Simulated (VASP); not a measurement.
# MnAs: cell size against the level of theory, part 4 of 4

Which functional gives the lattice of MnAs as experiment finds it, and is a dearer one worth its cost? LASPH is on for some levels and off for others; the table marks which. The start is a cell from a database of measured crystal structures.

VASP 6.6.1, plane waves and PAW; the level of theory is named at each step.

Still holding for the runs below: The magnetic state follows from one typed start and may not be the lowest. The k-mesh is coarse for a metal.

So far. Step 7 (Relaxation with r2SCAN + rVV10): It ends at 16.97 Å³/atom, +0.1 % from the start, with -0.01 GPa left. The conventional cell has a = 3.736 and c = 5.615 Å. The largest moment is 3.66 μB. Against plain r2SCAN, the dispersion term moves a by -0.4 % and c by -0.6 %. Step 8 (Relaxation with optB88-vdW): It ends at 15.97 Å³/atom, -5.8 % from the start, with 0.03 GPa left. The conventional cell has a = 3.659 and c = 5.507 Å. The largest moment is 2.87 μB.

The database entry behind the starting cell differs from later determinations by our own check (0.1 to 0.3 % short, probably kX units), so it need not match the best structure at ambient conditions.

### 9. Relaxation with vdW-DF-cx

This step: vdW-DF-cx, spin-polarised from a ferromagnetic start; plane waves and PAW (Mn_pv, As) (VASP 6.6.1).

vdW-DF-cx takes its exchange from the same plasmon model as its correlation.

The input, INCAR:

```
SYSTEM = MnAs
PREC = Accurate
ENCUT = 520
EDIFF = 1E-06
NELM = 100
ISMEAR = -1
SIGMA = 0.05
LREAL = .FALSE.
ALGO = Normal
GGA = CX
AGGAC = 0
LUSE_VDW = .TRUE.
LASPH = .TRUE.
NBANDS = 26
ISPIN = 2
MAGMOM = 4 4 0 0
LMAXMIX = 4
LORBIT = 11
LWAVE = .FALSE.
LCHARG = .FALSE.
KPAR = 4
IBRION = 2
NSW = 60
ISIF = 3
EDIFFG = -0.01
```

The input, POSCAR:

```
MnAs
1.0
    3.7100000000      0.0000000000      0.0000000000
   -1.8550000000      3.2129542480      0.0000000000
    0.0000000000      0.0000000000      5.6910000000
Mn As
2 2
Direct
    0.0000000000      0.0000000000      0.0000000000
    0.0000000000      0.0000000000      0.5000000000
    0.3333333333      0.6666666667      0.2500000000
    0.6666666667      0.3333333333      0.7500000000
```

The input, KPOINTS:

```
Automatic mesh
0
Gamma
6 6 4
0 0 0
```

The projector-augmented-wave data sets are Mn_pv and As (PBE family, release 64).

Launch:

```bash
$ mpirun -np 4 vasp_std
```

What it wrote:

```text
[... set-up lines as in an earlier step ...]
 entering main loop
       N       E                     dE             d eps       ncg     rms          rms(c)
DAV:   1     0.345053584654E+03    0.34505E+03   -0.20138E+04  2288   0.150E+03
DAV:   2    -0.198026222399E+01   -0.34703E+03   -0.33300E+03  2198   0.411E+02
DAV:   3    -0.216207653817E+02   -0.19641E+02   -0.19025E+02  2560   0.104E+02
DAV:   4    -0.220746793854E+02   -0.45391E+00   -0.45148E+00  2438   0.148E+01
[...]
DAV:  13    -0.194673065537E+02    0.90549E-05   -0.69273E-05  2414   0.562E-02    0.301E-02
DAV:  14    -0.194673166132E+02   -0.10060E-04   -0.22666E-05  2354   0.384E-02    0.566E-03
DAV:  15    -0.194673168732E+02   -0.25995E-06   -0.14078E-06  1582   0.810E-03
   1 F= -.19467317E+02 E0= -.19456998E+02  d E =-.194673E+02  mag=     6.1543
[...]
2 F= -.19668493E+02 E0= -.19657852E+02  d E =-.201177E+00  mag=     5.1159
[...]
3 F= -.19668478E+02 E0= -.19657822E+02  d E =-.201161E+00  mag=     5.1128
[...]
4 F= -.19669326E+02 E0= -.19658645E+02  d E =-.848045E-03  mag=     5.1132
[...]
5 F= -.19669917E+02 E0= -.19659186E+02  d E =-.143912E-02  mag=     5.1116
[...]
reached required accuracy - stopping structural energy minimisation
```

It took 2.7 min on 4 MPI ranks of Intel Xeon 6975P-C (Granite Rapids), shared host; peak memory 1.8 GiB; 11 min of CPU time.

OUTCAR, selected parts (step 9):

```text
  Total        0.0198330      0.0198330      0.0343271      0.0000000     -0.0000000      0.0000000
  in kB        0.5268714      0.5268714      0.9119105      0.0000000     -0.0000000      0.0000000
  external PRESSURE =       0.6552178 kB  Pullay stress =       0.0000000 kB

 POSITION                                       TOTAL-FORCE (eV/Angst)
 -----------------------------------------------------------------------------------
      3.59630      0.00000      0.00000        -0.000000      0.000000     -0.000000
      3.59630     -0.00000      2.69230         0.000000      0.000000     -0.000000
     -0.00000      2.07632      1.34615         0.000000      0.000000      0.000000
      1.79815      1.03816      4.03845         0.000000     -0.000000      0.000000
 -----------------------------------------------------------------------------------
    total drift:                                0.000000      0.000000      0.000000

  FREE ENERGIE OF THE ION-ELECTRON SYSTEM (eV)
  ---------------------------------------------------
  free  energy   TOTEN  =       -19.6699167124 eV

  energy  without entropy=      -19.6484559685  energy(sigma->0) =      -19.65918634

 magnetization (x)
# of ion       s       p       d       tot
------------------------------------------
    1        0.026   0.023   2.540   2.590
    2        0.026   0.023   2.540   2.590
    3       -0.002  -0.096   0.007  -0.091
    4       -0.002  -0.096   0.007  -0.091
--------------------------------------------------
tot          0.048  -0.145   5.095   4.998

[... 2 parts as in an earlier step ...]

[... 2 further parts left out ...]
[key lines of the parts left out:]
E-fermi :   7.8815
```

Spin moment in the PAW sphere by atom:

```
atom  spin moment in the PAW sphere (μB)
 Mn1                                2.59
 Mn2                                2.59
 As3                               -0.09
 As4                               -0.09
```

It ends at 15.08 Å³/atom, -11.1 % from the start, with 0.07 GPa left. The conventional cell has a = 3.596 and c = 5.385 Å. The largest moment is 2.59 μB.

### 10. The cells as a table

This step: relaxed cells at several levels; plane waves and PAW (VASP 6.6.1).

This step runs nothing: it gathers the runs above.

Lengths are those of the conventional cell; cost is the wall time of each run, as given at its step, times its ranks, without the set-up around it; LASPH differs between rows, which moves results and costs too. Results by level, by row:

```csv
level,volume (Å³/atom),change from the start (%),a (Å),c (Å),largest site moment (μB),cost (core minutes),LASPH
LDA,13.9,-18.1,3.503,5.231,1.819,3.07,off
PBEsol,14.89,-12.2,3.585,5.353,2.578,3.47,off
PBE,16.09,-5.1,3.669,5.523,3.002,2.27,off
r2SCAN,17.21,1.5,3.751,5.65,3.708,12.9,on
PBE + D3(BJ),15.17,-10.5,3.601,5.403,2.698,2.33,off
r2SCAN + rVV10,16.97,0.1,3.736,5.615,3.663,17.9,on
optB88-vdW,15.97,-5.8,3.659,5.507,2.869,16.5,on
vdW-DF-cx,15.08,-11.1,3.596,5.385,2.59,10.7,on
```

### 11. Outcome

| Property | Result |
| --- | --- |
| volume, LDA | 13.90 Å³/atom |
| volume, PBEsol | 14.89 Å³/atom |
| volume, PBE | 16.09 Å³/atom |
| volume, r2SCAN | 17.21 Å³/atom |
| volume, PBE + D3(BJ) | 15.17 Å³/atom |
| volume, r2SCAN + rVV10 | 16.97 Å³/atom |
| volume, optB88-vdW | 15.97 Å³/atom |
| volume, vdW-DF-cx | 15.08 Å³/atom |

For MnAs the levels give volumes between 13.90 Å³/atom (LDA) and 17.21 Å³/atom (r2SCAN), a spread of 23.9 %, while the cost of the finished runs spans a factor of 7.9. Within 1 % of experiment on every length: r2SCAN. The nearest is r2SCAN. Thermal and zero-point expansion, often some tenths of a per cent in length, bear on this order: with the measured lengths lowered by an assumed 0.4 % the nearest becomes r2SCAN + rVV10. The costs hold the number of ionic steps as well as the price of the functional. The closing table has room for seven levels; vdW-DF-cx stands in the table of levels alone. Adding D3(BJ) to PBE changes the volume by -5.7 % (a by -1.8 % and c by -2.2 %). Adding rVV10 to r2SCAN changes the volume by -1.4 % (a by -0.4 % and c by -0.6 %). Within 0.02 Å all end in space group P6_3/mmc; the runs can't lower the symmetry of the start. The k-sampling is coarse for a metal, so the Fermi level, moments, pressures and the shape of the cell carry errors. Only the typed magnetic starts were tried, so the magnetic ground state may differ and with it the other results. LASPH is on for some levels and off for others, so differences between them are not the functional's alone. The largest site moment differs between levels, from 1.82 μB (LDA) to 3.71 μB (r2SCAN); larger moments and larger volumes go together in magnets, so the two can't be judged apart. Each is a single relaxation on the plane waves of the start cell, so larger changes of volume carry a basis-set error that was not tested here.

Computed beside measured:

| quantity | measured | LDA | PBEsol | PBE | r2SCAN | PBE + D3(BJ) | r2SCAN + rVV10 | optB88-vdW |
| --- | --- | --- | --- | --- | --- | --- | --- | --- |
| lattice constant a (Å) | 3.72132 | 3.503 (-5.9 %) | 3.585 (-3.7 %) | 3.669 (-1.4 %) | 3.751 (+0.8 %) | 3.601 (-3.2 %) | 3.736 (+0.4 %) | 3.659 (-1.7 %) |
| lattice constant c (Å) | 5.70548 | 5.231 (-8.3 %) | 5.353 (-6.2 %) | 5.523 (-3.2 %) | 5.650 (-1.0 %) | 5.403 (-5.3 %) | 5.615 (-1.6 %) | 5.507 (-3.5 %) |

Measured values from pmc:11337163 (2024).

How well it matches: For the lattice constant a, of the levels listed nearest comes r2SCAN + rVV10 (+0.4 %) and farthest LDA (-5.9 %). For the lattice constant c, of the levels listed nearest comes r2SCAN (-1.0 %) and farthest LDA (-8.3 %). The magnetic state of these runs (an ordered one) need not be that of the sample, so the match is not graded. Zero-point motion and thermal expansion (measured at up to 298 K) are not in the computed lattice constants.

[Lines on the potential files, build, host, timing and source positions are cut from VASP's logs without a mark.]

[Logs are printed without paths, hosts, clocks, repeated set-up lines and the standing remarks that a program may print on its own settings, such as how far it seeks lower states.]

[Hosts, paths, dates, database ids (printed as entryN), source tags and the programs' standing remarks are cut or masked in the printed files.]

[A measured line is paired with the nearest computed mode of its activity, which favours agreement.]

[In band tables of VASP the shares of atoms and orbitals are scaled to a sum of 1 inside the atoms' spheres.]
